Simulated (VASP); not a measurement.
# Vibrations of GaP: a test of the settings

How far do the zone-centre frequencies of GaP depend on the numerical settings? The starting structure is a computed structure from the Materials Project.

Method: Kohn-Sham DFT with plane waves and PAW; LDA, in VASP 6.6.1.

### Step 1. The structure

Symmetry: P6_3mc, No. 186, hexagonal system. The conventional cell has a = 3.842 Å, b = 3.842 Å, c = 6.333 Å, α = 90.00°, β = 90.00°, γ = 120.00°. Nearest to Ga lie 4 P at 2.36 to 2.37 Å. P has 4 Ga at 2.36 to 2.37 Å nearest. Farther neighbours are not listed.

### Step 2. Reference modes

The cell comes from a relaxation at this level, not shown (78.33 Å³).

Contents of INCAR:

```
SYSTEM = GaP
PREC = Accurate
ENCUT = 450
EDIFF = 1E-08
NELM = 100
ISMEAR = 0
SIGMA = 0.03
LREAL = .FALSE.
ALGO = Normal
GGA = CA
NBANDS = 24
LORBIT = 11
LWAVE = .FALSE.
LCHARG = .FALSE.
KPAR = 8
IBRION = 8
LEPSILON = .TRUE.
LPEAD = .TRUE.
ISIF = 2
```

Contents of POSCAR:

```
GaP
1.0
    3.7990788790      0.0000000000      0.0000000000
   -1.8995394395      3.2900988203      0.0000000000
    0.0000000000      0.0000000000      6.2664566905
Ga P
2 2
Direct
    0.3333333333      0.6666666667      0.0001122826
    0.6666666667      0.3333333333      0.5001122826
    0.3333333333      0.6666666667      0.3738877174
    0.6666666667      0.3333333333      0.8738877174
```

Contents of KPOINTS:

```
Automatic mesh
0
Gamma
10 10 6
0 0 0
```

PAW data sets: Ga_d and P (LDA family, release 64).

Run with:

```sh
mpirun -np 8 vasp_std
```

The log of the run:

```text
[banner, memory and clock lines left out]
running    8 mpi-ranks, on    1 nodes
 distrk:  each k-point on    1 cores,    8 groups
 distr:  one band on    1 cores,    1 groups

 POSCAR found type information on POSCAR GaP
 POSCAR found :  2 types and       4 ions
|                                                                             |
|           W    W    AA    RRRRR   N    N  II  N    N   GGGG   !!!           |
|           W    W   A  A   R    R  NN   N  II  NN   N  G    G  !!!           |
|           W    W  A    A  R    R  N N  N  II  N N  N  G       !!!           |
|           W WW W  AAAAAA  RRRRR   N  N N  II  N  N N  G  GGG   !            |
|           WW  WW  A    A  R   R   N   NN  II  N   NN  G    G                |
|           W    W  A    A  R    R  N    N  II  N    N   GGGG   !!!           |
|                                                                             |
|     For optimal performance we recommend to set                             |
|       NCORE = 2 up to number-of-cores-per-socket                            |
|     NCORE specifies how many cores store one orbital (NPAR=cpu/NCORE).      |
|     This setting can greatly improve the performance of VASP for DFT.       |
|     The default, NCORE=1 might be grossly inefficient on modern             |
|     multi-core architectures or massively parallel machines. Do your        |
|     Unfortunately you need to use the default for GW and RPA                |
|     calculations (for HF NCORE is supported but not extensively tested      |
|     yet).                                                                   |
|                                                                             |

 LDA part: xc-table for (Slater(with rela. corr.)+CA(PZ))
 , standard interpolation
 POSCAR, INCAR and KPOINTS ok, starting setup
 FFT: planning ... GRIDC
 FFT: planning ... GRID_SOFT
 FFT: planning ... GRID
 WAVECAR not read
 entering main loop
       N       E                     dE             d eps       ncg     rms          rms(c)
DAV:   1     0.228823624912E+03    0.22882E+03   -0.16308E+04  2712   0.207E+03
DAV:   2     0.374467159200E+01   -0.22508E+03   -0.21829E+03  2952   0.448E+02
DAV:   3    -0.208220486877E+02   -0.24567E+02   -0.24410E+02  3336   0.119E+02
DAV:   4    -0.215262015398E+02   -0.70415E+00   -0.70354E+00  3320   0.222E+01
DAV:   5    -0.215438010541E+02   -0.17600E-01   -0.17589E-01  3616   0.306E+00    0.638E+00
DAV:   6    -0.209767828299E+02    0.56702E+00   -0.98913E-01  3856   0.142E+01    0.388E+00
DAV:   7    -0.208780947425E+02    0.98688E-01   -0.42450E-01  3240   0.352E+00    0.141E+00
DAV:   8    -0.208711358739E+02    0.69589E-02   -0.69468E-02  3512   0.339E+00    0.240E-01
DAV:   9    -0.208705107509E+02    0.62512E-03   -0.93184E-03  3480   0.180E+00    0.776E-02
DAV:  10    -0.208704520153E+02    0.58736E-04   -0.10553E-03  3696   0.400E-01    0.318E-02
DAV:  11    -0.208704828587E+02   -0.30843E-04   -0.17778E-04  4248   0.130E-01    0.279E-02
DAV:  12    -0.208704764511E+02    0.64076E-05   -0.25244E-05  3240   0.517E-02    0.225E-02
DAV:  13    -0.208704765485E+02   -0.97416E-07   -0.11230E-06  3992   0.715E-03    0.224E-02
DAV:  14    -0.208704737319E+02    0.28166E-05   -0.74287E-06  3400   0.205E-02    0.102E-02
DAV:  15    -0.208704734590E+02    0.27286E-06   -0.32897E-06  4024   0.224E-02    0.114E-02
DAV:  16    -0.208704733800E+02    0.79017E-07   -0.46425E-07  3160   0.602E-03    0.742E-03
DAV:  17    -0.208704733390E+02    0.40998E-07   -0.27682E-07  3072   0.253E-03    0.140E-03
DAV:  18    -0.208704733390E+02   -0.29104E-10   -0.10829E-08  2216   0.659E-04
   1 F= -.20870473E+02 E0= -.20870473E+02  d E =-.554449E-20
 Linear response reoptimize wavefunctions to high precision
DAV:   1    -0.208704733393E+02   -0.27285E-09   -0.97658E-09  2912   0.802E-04
DAV:   2    -0.208704733394E+02   -0.80036E-10   -0.71548E-10  1616   0.192E-04
 Linear response to external field (no local field effect), progress :
  Direction:   1
       N       E                     dE             d eps       ncg     rms          rms(c)
RMM:   1    -0.189711062247E+00   -0.18971E+00    0.80133E+00  2279   0.102E+01
RMM:   2    -0.163836566392E+01   -0.14487E+01   -0.41117E-01  3352   0.238E+00
RMM:   3    -0.166433319492E+01   -0.25968E-01   -0.11882E-01  3600   0.760E-01
RMM:   4    -0.166611231830E+01   -0.17791E-02   -0.33204E-03  3522   0.211E-01
RMM:   5    -0.166617762307E+01   -0.65305E-04   -0.34992E-04  3557   0.644E-02
RMM:   6    -0.166618873507E+01   -0.11112E-04   -0.43887E-05  3645   0.219E-02
RMM:   7    -0.166619046748E+01   -0.17324E-05   -0.40489E-06  3590   0.717E-03
RMM:   8    -0.166619048422E+01   -0.16740E-07   -0.30069E-07  3582   0.262E-03
RMM:   9    -0.166619051465E+01   -0.30430E-07   -0.13603E-07  3325   0.960E-04
RMM:  10    -0.166619051069E+01    0.39610E-08   -0.23656E-08  3092   0.377E-04
 change of polarisation eV/A/(eV/A) component  1 :     3.332    -1.864    -0.631
 dielectric tensor                  component  1 :     8.699    -4.306    -1.457
 Linear response to external field (no local field effect), progress :
  Direction:   2
       N       E                     dE             d eps       ncg     rms          rms(c)
RMM:   1    -0.214192851085E+00   -0.21419E+00    0.13028E+01  2280   0.116E+01
[...]
RMM:  13    -0.165754034777E+00    0.23837E-06   -0.19298E-06 30365   0.105E-04    0.849E-07
RMM:  14    -0.165753927947E+00    0.10683E-06   -0.96076E-07 30254   0.592E-05    0.174E-06
RMM:  15    -0.165753802570E+00    0.12538E-06   -0.46780E-07 28266   0.350E-05    0.281E-07
RMM:  16    -0.165753838315E+00   -0.35746E-07   -0.39286E-07 22834   0.224E-05    0.660E-07
RMM:  17    -0.165753776431E+00    0.61885E-07   -0.12397E-07 20848   0.157E-05    0.308E-07
RMM:  18    -0.165753879184E+00   -0.10275E-06   -0.77900E-08 19343   0.121E-05    0.123E-07
RMM:  19    -0.165753860964E+00    0.18220E-07   -0.36590E-08 18016   0.101E-05    0.158E-07
RMM:  20    -0.165753859044E+00    0.19204E-08   -0.79153E-09 16997   0.902E-06    0.305E-08
 first order change of Fermi-energy  -0.15022E-04
 force on displaced ion       1 direction 1 : -10.243   0.000  -0.000
 Born effective charge ion    1 direction 1 :   1.942   0.000   0.000
 Linear response progress:
  Degree of freedom:   2/  4
       N       E                     dE             d eps       ncg     rms          rms(c)
RMM:   1    -0.175976273696E+00   -0.17598E+00    0.13377E-01  4552   0.775E+00
RMM:   2    -0.173838559703E+00    0.21377E-02   -0.37435E-02  6279   0.130E+00    0.828E-02
RMM:   3    -0.173697582301E+00    0.14098E-03   -0.52464E-03  6826   0.403E-01    0.591E-02
RMM:   4    -0.173573433016E+00    0.12415E-03   -0.96754E-04  6939   0.136E-01    0.199E-02
RMM:   5    -0.173500249496E+00    0.73184E-04   -0.11952E-04  7240   0.468E-02    0.659E-03
RMM:   6    -0.173486928222E+00    0.13321E-04   -0.59494E-05  6583   0.205E-02    0.177E-03
RMM:   7    -0.173484778050E+00    0.21502E-05   -0.21647E-05  6913   0.920E-03    0.107E-03
RMM:   8    -0.173488649578E+00   -0.38715E-05   -0.30513E-05  7006   0.394E-03    0.199E-04
RMM:   9    -0.173485420573E+00    0.32290E-05    0.35410E-06  7059   0.168E-03    0.106E-04
RMM:  10    -0.173486034668E+00   -0.61409E-06   -0.26473E-06  7123   0.753E-04    0.444E-05
RMM:  11    -0.173485802199E+00    0.23247E-06   -0.40580E-07  6926   0.337E-04    0.251E-05
RMM:  12    -0.173485734540E+00    0.67659E-07   -0.57369E-07  6701   0.170E-04    0.905E-06
RMM:  13    -0.173485717153E+00    0.17387E-07   -0.26773E-07  7349   0.836E-05    0.589E-06
RMM:  14    -0.173485698605E+00    0.18548E-07   -0.28454E-07  6808   0.427E-05    0.125E-06
RMM:  15    -0.173485719699E+00   -0.21094E-07   -0.27293E-08  7145   0.242E-05    0.803E-07
RMM:  16    -0.173485679374E+00    0.40325E-07   -0.13244E-07  6051   0.157E-05    0.156E-07
RMM:  17    -0.173485685055E+00   -0.56814E-08    0.27824E-08  5237   0.111E-05    0.103E-07
 first order change of Fermi-energy  -0.44085E+00
 force on displaced ion       1 direction 3 :   0.000  -0.000 -12.322
 Born effective charge ion    1 direction 3 :   0.000   0.000   2.112
 Linear response progress:
  Degree of freedom:   3/  4
       N       E                     dE             d eps       ncg     rms          rms(c)
RMM:   1    -0.522214021706E-01   -0.52221E-01    0.57513E-04 32518   0.154E+00
RMM:   2    -0.477868325555E-01    0.44346E-02   -0.73809E-03 25693   0.511E-01    0.121E-01
RMM:   3    -0.479230907623E-01   -0.13626E-03   -0.53129E-04 28732   0.156E-01    0.580E-02
RMM:   4    -0.481730252878E-01   -0.24993E-03   -0.12655E-04 27678   0.643E-02    0.135E-02
RMM:   5    -0.482138792485E-01   -0.40854E-04   -0.17847E-05 29555   0.247E-02    0.717E-03
RMM:   6    -0.481888827628E-01    0.24996E-04   -0.55748E-06 28377   0.910E-03    0.364E-03
RMM:   7    -0.481910946164E-01   -0.22119E-05   -0.38567E-08 29702   0.308E-03    0.300E-03
RMM:   8    -0.481905375970E-01    0.55702E-06    0.51865E-09 28449   0.145E-03    0.606E-04
RMM:   9    -0.481894389620E-01    0.10986E-05    0.19169E-07 28906   0.485E-04    0.551E-05
RMM:  10    -0.481889569378E-01    0.48202E-06   -0.45662E-08 29073   0.182E-04    0.385E-05
RMM:  11    -0.481891177978E-01   -0.16086E-06   -0.50778E-08 29497   0.698E-05    0.185E-05
RMM:  12    -0.481890974189E-01    0.20379E-07   -0.30239E-08 28695   0.320E-05    0.300E-06
RMM:  13    -0.481891090312E-01   -0.11612E-07   -0.14713E-08 29863   0.163E-05    0.232E-06
RMM:  14    -0.481891889925E-01   -0.79961E-07   -0.24709E-08 25240   0.955E-06    0.599E-07
RMM:  15    -0.481891835376E-01    0.54549E-08   -0.15075E-08 16470   0.715E-06    0.533E-07
 first order change of Fermi-energy  -0.13546E-04
 force on displaced ion       3 direction 1 : -10.664  -0.000   0.000
 Born effective charge ion    3 direction 1 :  -1.941  -0.001  -0.000
 Linear response progress:
  Degree of freedom:   4/  4
       N       E                     dE             d eps       ncg     rms          rms(c)
RMM:   1    -0.693867059454E-01   -0.69387E-01   -0.18142E-02  9354   0.174E+00
RMM:   2    -0.601531425701E-01    0.92336E-02   -0.13264E-02  5919   0.868E-01    0.115E-01
RMM:   3    -0.599701359917E-01    0.18301E-03   -0.16586E-03  6026   0.369E-01    0.570E-02
RMM:   4    -0.600825047632E-01   -0.11237E-03   -0.79991E-04  6781   0.125E-01    0.192E-02
RMM:   5    -0.600859248561E-01   -0.34201E-05   -0.84952E-05  6772   0.466E-02    0.891E-03
RMM:   6    -0.601103286811E-01   -0.24404E-04   -0.22221E-04  6836   0.196E-02    0.457E-03
RMM:   7    -0.600995655776E-01    0.10763E-04   -0.99779E-05  6619   0.116E-02    0.900E-04
RMM:   8    -0.600992244400E-01    0.34114E-06   -0.85999E-05  6360   0.520E-03    0.431E-04
RMM:   9    -0.600961996135E-01    0.30248E-05   -0.48684E-05  6609   0.262E-03    0.960E-05
RMM:  10    -0.600936176914E-01    0.25819E-05   -0.23662E-05  6863   0.106E-03    0.849E-05
RMM:  11    -0.600919168109E-01    0.17009E-05   -0.81799E-06  7064   0.364E-04    0.405E-05
RMM:  12    -0.600915350034E-01    0.38181E-06   -0.45070E-06  6975   0.146E-04    0.138E-05
RMM:  13    -0.600913123844E-01    0.22262E-06   -0.19826E-06  6847   0.632E-05    0.409E-06
RMM:  14    -0.600912107234E-01    0.10166E-06   -0.81730E-07  6925   0.278E-05    0.954E-07
RMM:  15    -0.600912697975E-01   -0.59074E-07   -0.39948E-07  6364   0.146E-05    0.113E-06
RMM:  16    -0.600912106259E-01    0.59172E-07   -0.14659E-07  5666   0.920E-06    0.230E-07
RMM:  17    -0.600911343203E-01    0.76306E-07   -0.72702E-08  4430   0.699E-06    0.812E-08
 first order change of Fermi-energy   0.44186E+00
 force on displaced ion       3 direction 3 :   0.000   0.000 -13.096
 Born effective charge ion    3 direction 3 :   0.000  -0.000  -2.112
 Born effective charges drift removed
 Linear response finished
```

It took 3.5 min on 8 MPI ranks of Intel Xeon 6975P-C (Granite Rapids), shared host; peak memory 8.7 GiB; 27 min of CPU time.

The logs omit lines about the potential files and the build; timing stands in the text.

(Part 1 of 3 ends here.)

[Lines on the potential files, build, host, timing and source positions are cut from VASP's logs without a mark.]

[Logs are printed without paths, hosts, clocks, repeated set-up lines and the standing remarks that a program may print on its own settings, such as how far it seeks lower states.]

[Hosts, paths, dates, database ids (printed as entryN), source tags and the programs' standing remarks are cut or masked in the printed files.]
